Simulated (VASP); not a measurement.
# KMgH3 (P4/mmm) in VASP: a series of runs, part 2 of 2

VASP 6.6.1. Earlier steps stand in the parts before.

### 5 Single point, r2SCAN (strain +0.050 along x and y, -0.025 along z)

Contents of POSCAR:

```
KMgH3
1.0
    4.2262500000      0.0000000000      0.0000000000
    0.0000000000      4.2262500000      0.0000000000
    0.0000000000      0.0000000000      3.9243750000
K Mg H
1 1 3
Direct
    0.0000000000      0.0000000000      0.0000000000
    0.5000000000      0.5000000000      0.5000000000
    0.0000000000      0.5000000000      0.5000000000
    0.5000000000      0.0000000000      0.5000000000
    0.5000000000      0.5000000000      0.0000000000
```

Contents of INCAR.step1:

```
SYSTEM = KMgH3
PREC     = Accurate       ! precision mode
ENCUT    = 520            ! plane-wave cutoff, eV
ISMEAR   = 0              ! smearing method
SIGMA    = 0.05           ! smearing width, eV
LREAL    = .FALSE.        ! projectors in reciprocal space
LASPH    = .TRUE.         ! aspherical terms in the spheres
NELM     = 80             ! most SCF steps
NBANDS   = 15             ! bands
GGA      = PE             ! functional
ALGO     = Normal         ! electronic algorithm
EDIFF    = 1E-4           ! SCF threshold, eV
LWAVE    = .TRUE.         ! write WAVECAR
LCHARG   = .FALSE.        ! write CHGCAR
```

Contents of INCAR.step2:

```
SYSTEM = KMgH3
PREC     = Accurate       ! precision mode
ENCUT    = 520            ! plane-wave cutoff, eV
EDIFF    = 1E-6           ! SCF threshold, eV
ISMEAR   = 0              ! smearing method
SIGMA    = 0.05           ! smearing width, eV
LREAL    = .FALSE.        ! projectors in reciprocal space
LASPH    = .TRUE.         ! aspherical terms in the spheres
NELM     = 80             ! most SCF steps
ALGO     = Normal         ! electronic algorithm
ISIF     = 2              ! what is computed and relaxed
LWAVE    = .FALSE.        ! write WAVECAR
LCHARG   = .FALSE.        ! write CHGCAR
METAGGA  = R2SCAN         ! meta-GGA
LMIXTAU  = .TRUE.       
NBANDS   = 15             ! bands
ISTART   = 1
```

Contents of KPOINTS:

```
Automatic mesh
0
G
  6 6 6
  0 0 0
```

Potentials or basis: VASP PAW PBE potentials, release 64 (K_sv, Mg, H).

Run with:

```console
$ cat potpaw_PBE.64/K_sv/POTCAR potpaw_PBE.64/Mg/POTCAR potpaw_PBE.64/H/POTCAR > POTCAR
$ cp INCAR.step1 INCAR
$ mpirun -np 1 vasp_std > vasp.out
$ cp INCAR.step2 INCAR
$ mpirun -np 1 vasp_std > vasp.out
```

OUTCAR:

```text
SYSTEM = KMgH3
   PREC = Accurate
   ENCUT = 520
   EDIFF = 1E-6
   ISMEAR = 0
   LREAL = .FALSE.
   LASPH = .TRUE.
   NELM = 80
   ISIF = 2
   METAGGA = R2SCAN
   ISTART = 1

 ion  position               nearest neighbor table
   1  0.000  0.000  0.000-   2 3.58   2 3.58   2 3.58   2 3.58   2 3.58   2 3.58   2 3.58   2 3.58

   2  0.500  0.500  0.500-   5 1.96   5 1.96   3 2.11   4 2.11   4 2.11   3 2.11   1 3.58   1 3.58
[... 640 lines left out ...]
  Direction    XX          YY          ZZ          XY          YZ          ZX
  --------------------------------------------------------------------------------------
  -------------------------------------------------------------------------------------
  Total       -1.7601496     -1.7601496     -0.4854896      0.0000000     -0.0000000      0.0000000
  in kB      -40.2327118    -40.2327118    -11.0971046      0.0000000     -0.0000000      0.0000000
  external PRESSURE =     -30.5208427 kB  Pullay stress =       0.0000000 kB

 VOLUME and BASIS-vectors are now :
 -----------------------------------------------------------------------------
  energy-cutoff  :      520.00
  volume of cell :       70.09
      direct lattice vectors                 reciprocal lattice vectors
     4.226250000  0.000000000  0.000000000     0.236616386  0.000000000  0.000000000
     0.000000000  4.226250000  0.000000000     0.000000000  0.236616386  0.000000000
     0.000000000  0.000000000  3.924375000     0.000000000  0.000000000  0.254817646

 POSITION                                       TOTAL-FORCE (eV/Angst)
 -----------------------------------------------------------------------------------
      0.00000      0.00000      0.00000         0.000000      0.000000      0.000000
      2.11313      2.11313      1.96219         0.000000      0.000000      0.000000
      0.00000      2.11313      1.96219         0.000000      0.000000      0.000000
      2.11313      0.00000      1.96219         0.000000      0.000000      0.000000
      2.11313      2.11313      0.00000         0.000000      0.000000      0.000000
 -----------------------------------------------------------------------------------
    total drift:                                0.000000     -0.000000     -0.000000

  FREE ENERGIE OF THE ION-ELECTRON SYSTEM (eV)
  ---------------------------------------------------
  free  energy   TOTEN  =       -22.2264944403 eV

  energy  without entropy=      -22.2264944403  energy(sigma->0) =      -22.22649444
```

OUTCAR.step1:

```text
SYSTEM = KMgH3
   PREC = Accurate
   ENCUT = 520
   ISMEAR = 0
   LREAL = .FALSE.
   LASPH = .TRUE.
[... 668 lines left out ...]
      0.00000      2.11313      1.96219         0.000000      0.000000      0.000000
      2.11313      0.00000      1.96219         0.000000      0.000000      0.000000
      2.11313      2.11313      0.00000         0.000000      0.000000      0.000000
 -----------------------------------------------------------------------------------
    total drift:                                0.000000     -0.000000     -0.000000

  FREE ENERGIE OF THE ION-ELECTRON SYSTEM (eV)
  ---------------------------------------------------
  free  energy   TOTEN  =       -13.9356094306 eV

  energy  without entropy=      -13.9356094306  energy(sigma->0) =      -13.93560943
```

It took 98 s on 1 thread of AMD EPYC 7R13 (Zen 3), shared host; peak memory 0.17 GiB.

Results:

- Free energy: -22.2265 eV
- Pressure: -3.1 GPa
- Band gap on the k mesh: 2.85 eV (least direct gap 4.70 eV)

Stress tensor (GPa, compression positive):
```
-4.02  0.00  0.00
 0.00 -4.02  0.00
 0.00  0.00 -1.11
```

Caveat: the cell differs from its parent crystal (strain +0.050 along x and y, -0.025 along z); the cell stands under tension; the PAW data sets were made with another functional, which shifts forces and pressure a little. A k mesh can miss the band edges.

### 6 Summary

```csv
cell,gap on the mesh (eV),pressure (GPa)
"a = 3.924, b = 3.924, c = 4.226 Å, 5 atoms",3.08,-0.8
"a = 4.126, b = 4.126, c = 3.824 Å, 5 atoms",3.11,-0.8
"a = 4.226, b = 4.226, c = 3.824 Å, 5 atoms",2.96,-2.2
"a = 4.226, b = 4.226, c = 3.924 Å, 5 atoms",2.85,-3.1
```

Alike in all rows: task single point; level r2SCAN; potentials or basis VASP PAW PBE potentials, release 64 (K_sv, Mg, H); no spin polarisation; k mesh 6 × 6 × 6; cutoff (eV) 520; smearing gaussian 0.05 eV.

Caveats: the PAW data sets were made with another functional, which shifts forces and pressure a little; the cell stands under tension (at least some runs).

Total energies depend on the potentials used, so only differences within one code and one set of settings carry meaning.
